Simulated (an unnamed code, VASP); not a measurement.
# Cross-check of Sn8Te7Se (SnTe0.9Se0.1, rock salt) between VASP and the unnamed code, part 2 of 2

One calculation is typed for both programs; each brings its own data sets. How far apart do they land? The cell is invented: As first built, before any earlier steps moved the atoms or strained the cell (in the runner's words): 1x2x2 conventional cells of the SnTe type (32 atoms: 2 Se, 16 Sn, 14 Te); Te/Se share their sites, one random draw; start lattice by linear mixing of the end members' cells; atoms moved at random by 0.02 A. It may not be a known or stable phase. Of the first pair: The structure shown is the start of the unnamed-code relaxation below; VASP solves that cell, so the two are compared at the walk's first step.

VASP 6.6.1 and the unnamed code.

So far: Starting point; the unnamed code: relaxation, PBE; VASP: single point, PBE, start cell, pair 1.

## 4. Differences

Known differences besides the potentials themselves: the data sets hold 480 valence electrons in the unnamed code (on its default PAW (the set named soft_2) files) and 320 in VASP; the cutoff is 420 eV in the unnamed code and 400 eV in VASP (PREC = Accurate, projectors in real space). Total energies have different zeros and are not compared.

Forces on 10 of the 32 atoms, those with the largest forces and the largest differences (eV/Å; atoms numbered as in POSCAR):

| atom | unnamed code x, y, z | VASP x, y, z |
| --- | --- | --- |
| Sn6 | 0.121, 0.021, -0.339 | 0.126, 0.023, -0.342 |
| Sn9 | 0.021, 0.329, -0.038 | 0.022, 0.331, -0.040 |
| Sn10 | 0.006, -0.083, 0.377 | 0.007, -0.082, 0.378 |
| Sn11 | -0.006, 0.048, 0.406 | -0.005, 0.050, 0.409 |
| Sn12 | -0.021, -0.333, -0.026 | -0.021, -0.336, -0.028 |
| Sn15 | -0.001, -0.064, -0.310 | -0.001, -0.065, -0.314 |
| Sn17 | -0.001, -0.407, 0.102 | 0.000, -0.411, 0.101 |
| Te24 | -0.014, 0.015, -0.038 | -0.028, 0.011, -0.030 |
| Te26 | 0.004, 0.055, -0.051 | 0.005, 0.054, -0.035 |
| Te29 | -0.026, 0.082, 0.036 | -0.023, 0.068, 0.037 |

The forces differ by 5.0 meV/Å r.m.s., which is 4.3 % of the r.m.s. force of 0.116 eV/Å (both taken over all components).

## 5. The unnamed code: relaxation, PBE

This run makes the geometry at which the two programs are then compared. The cell compared in this pair holds 1053.19 Å³, against 987.63 Å³ for the pair before.

The structure compared here is the end of the unnamed-code relaxation.

This is the run of step 2 again, met here at its other cell.

## 6. VASP: single point, PBE, relaxed cell, pair 2

The same cell, functional, mesh and smearing now go to VASP, with its own data sets.

Input file INCAR:

```
SYSTEM = Sn8Te7Se
PREC = Accurate
ENCUT = 500
EDIFF = 1E-06
NELM = 120
ISMEAR = 1
SIGMA = 0.15
LREAL = Auto
ALGO = Normal
GGA = PE
NBANDS = 188
LORBIT = 11
LWAVE = .FALSE.
LCHARG = .FALSE.
ISIF = 2
ISYM = 0
LASPH = .TRUE.
GGA_COMPAT = .FALSE.
EFERMI = MIDGAP
KPAR = 4
```

Input file POSCAR:

```
Sn8Te7Se
1.0
    6.4036530000      0.0020640000     -0.0036620000
    0.0041270000     12.8242340000     -0.1106460000
   -0.0073230000     -0.1106460000     12.8256280000
Se Sn Te
2 16 14
Direct
    0.5217200000      0.2581300000      0.7418800000
    0.9785700000      0.5079500000      0.2413800000
    0.9950800000      0.9957100000      0.0056300000
    0.9986800000      0.2445600000      0.2543400000
    0.5028800000      0.9960600000      0.2549900000
    0.4944900000      0.2449200000      0.0056800000
    0.9986200000      0.9945000000      0.5047900000
    0.9682500000      0.2468600000      0.7535300000
    0.4947900000      0.9946500000      0.7547100000
    0.5065900000      0.2462600000      0.5176700000
    0.9919500000      0.4963900000      0.0173000000
    0.9919500000      0.7327700000      0.2524800000
    0.5310000000      0.4963900000      0.2518700000
    0.4944800000      0.7450500000      0.0039700000
    0.0060300000      0.4950800000      0.5048900000
    0.9924200000      0.7453600000      0.7530900000
    0.5095900000      0.4828300000      0.7522600000
    0.4998000000      0.7459400000      0.5049900000
    0.4966800000      0.0035000000      0.9964400000
    0.5024200000      0.2545400000      0.2443100000
    0.9992700000      0.0056600000      0.2460800000
    0.9944200000      0.2547400000      0.9966000000
    0.5013900000      0.0047800000      0.4967900000
    0.9957100000      0.0045500000      0.7458400000
    0.0065100000      0.2534500000      0.4968900000
    0.4957200000      0.5032200000      0.9946900000
    0.4946700000      0.7542200000      0.2450900000
    0.9959700000      0.7542600000      0.9950300000
    0.5060800000      0.5041600000      0.4947300000
    0.4980500000      0.7558000000      0.7453400000
    0.0053400000      0.5038900000      0.7435600000
    0.9992900000      0.7532100000      0.4944400000
```

Input file KPOINTS:

```
Points of the shifted mesh
16
Reciprocal
 0.1250000000  0.2500000000  0.2500000000 1
 0.1250000000  0.2500000000  0.7500000000 1
 0.1250000000  0.7500000000  0.2500000000 1
 0.1250000000  0.7500000000  0.7500000000 1
 0.3750000000  0.2500000000  0.2500000000 1
 0.3750000000  0.2500000000  0.7500000000 1
 0.3750000000  0.7500000000  0.2500000000 1
 0.3750000000  0.7500000000  0.7500000000 1
 0.6250000000  0.2500000000  0.2500000000 1
 0.6250000000  0.2500000000  0.7500000000 1
 0.6250000000  0.7500000000  0.2500000000 1
 0.6250000000  0.7500000000  0.7500000000 1
 0.8750000000  0.2500000000  0.2500000000 1
 0.8750000000  0.2500000000  0.7500000000 1
 0.8750000000  0.7500000000  0.2500000000 1
 0.8750000000  0.7500000000  0.7500000000 1
```

The projector-augmented-wave data sets are Se, Sn_d and Te (PBE family, release 64).

Command:

```
> mpirun -np 4 vasp_std
```

Numbers of over 12 decimals in the logs are rounded to 6 here.

Log:

```text
[... set-up lines as in an earlier step ...]
 entering main loop
       N       E                     dE             d eps       ncg     rms          rms(c)
DAV:   1     0.393031884113E+04    0.39303E+04   -0.12960E+05  6024   0.196E+03
DAV:   2     0.669576369786E+03   -0.32607E+04   -0.32014E+04  6016   0.568E+02
DAV:   3    -0.386117502435E+02   -0.70819E+03   -0.67200E+03  6704   0.222E+02
DAV:   4    -0.119173102154E+03   -0.80561E+02   -0.77356E+02  7040   0.677E+01
[...]
DAV:  15    -0.122295207813E+03   -0.18383E-05   -0.41603E-05  5944   0.177E-02    0.140E-02
DAV:  16    -0.122295206287E+03    0.15258E-05   -0.77020E-06  5688   0.624E-03    0.705E-03
DAV:  17    -0.122295206517E+03   -0.22961E-06   -0.29347E-06  4776   0.487E-03
   1 F= -.12229521E+03 E0= -.12230068E+03  d E =0.164142E-01
```

Parts of OUTCAR (step 6):

```text
  Total       -0.0424157     -0.0202663     -0.0351829      0.0047245     -0.0779095     -0.0437035
  in kB       -0.0645256     -0.0308304     -0.0535226      0.0071872     -0.1185211     -0.0664846
  external PRESSURE =      -0.0496262 kB  Pullay stress =       0.0000000 kB

 POSITION                                       TOTAL-FORCE (eV/Angst)
 -----------------------------------------------------------------------------------
      3.33655      3.22931      9.48461        -0.017047     -0.007918      0.007094
      6.26675      6.48938      3.03606         0.013112     -0.005254      0.006161
      6.37622     12.77065     -0.04161         0.000401     -0.003547     -0.008693
      6.39435      3.11021      3.23135        -0.001126      0.002471      0.000484
      3.22251     12.74653      3.15836         0.000748     -0.003914     -0.003022
      3.16751      3.14130      0.04394         0.005960      0.004907     -0.008978
      6.39522     12.69991      6.36055        -0.002721      0.001479     -0.001793
      6.19584      3.08441      9.63364         0.006853     -0.002366      0.003478
      3.16704     12.67314      9.56776         0.005550      0.003744     -0.003372
      3.24125      3.10186      6.61034         0.001143      0.003587     -0.004955
      6.35403      6.36595      0.16333        -0.001462      0.004608     -0.004801
      6.35328      9.37133      3.15350        -0.000027      0.010095     -0.006752
      3.40054      6.33905      3.17352        -0.005197      0.000455      0.002818
      3.16952      9.55528     -0.03333         0.002655      0.003088      0.001455
[...]
-----------------------------------------------------------------------------------
    total drift:                                0.009199      0.014406      0.010013

  FREE ENERGIE OF THE ION-ELECTRON SYSTEM (eV)
  ---------------------------------------------------
  free  energy   TOTEN  =      -122.2952065171 eV

  energy  without entropy=     -122.3116206799  energy(sigma->0) =     -122.30067790

[... 1 part as in an earlier step ...]

[... 2 further parts left out ...]
[key lines of the parts left out:]
E-fermi :   5.7546
```

The run ends at a pressure of 0.00 GPa, with forces up to 0.020 eV/Å.

## 7. Comparison

What differs besides the data sets and the points named for the pairs above, as far as they apply: the data sets hold 480 valence electrons in the unnamed code (on its default PAW (the set named soft_2) files) and 320 in VASP; the cutoff is 420 eV in the unnamed code and 500 eV in VASP (PREC = Accurate, projectors in real space); the unnamed code's pressure holds a Pulay correction, VASP's none. Total energies have different zeros and are not compared.

The two programs side by side:

| quantity | unnamed code | VASP | difference |
| --- | --- | --- | --- |
| pressure (GPa) | 0.01 | 0.00 | +0.01 |
| gap on the k mesh (eV) | 0.921 | 0.919 | +0.002 |

The largest component of a force difference here is 12 meV/Å. A gap on the mesh is an upper bound, since the band edges may lie between its points.

## 8. Results

| Property | Result |
| --- | --- |
| r.m.s. force difference (single point, PBE, start cell, pair 1) | 5 meV/Å |
| difference in gap on the k mesh (single point, PBE, relaxed cell, pair 2) | 0.0022 eV |

In words: The r.m.s. force difference is 5 meV/Å (single point, PBE, start cell, pair 1), within the 12 meV/Å picked in this series as the mark of a large difference. The data sets hold unlike numbers of valence electrons (480 in the unnamed code and 320 in VASP), so part of the differences may come from the potentials. Such differences can come from data sets, numerical settings and the points named under the comparisons, not from the functional's error against experiment.

[Lines on the potential files, build, host, timing and source positions are cut from VASP's logs without a mark.]

[Logs are printed without paths, hosts, clocks, repeated set-up lines and the standing remarks that a program may print on its own settings, such as how far it seeks lower states.]

[Hosts, paths, dates, database ids (printed as entryN), source tags and the programs' standing remarks are cut or masked in the printed files.]

[VASP runs that did not converge can be left out without a line of their own.]
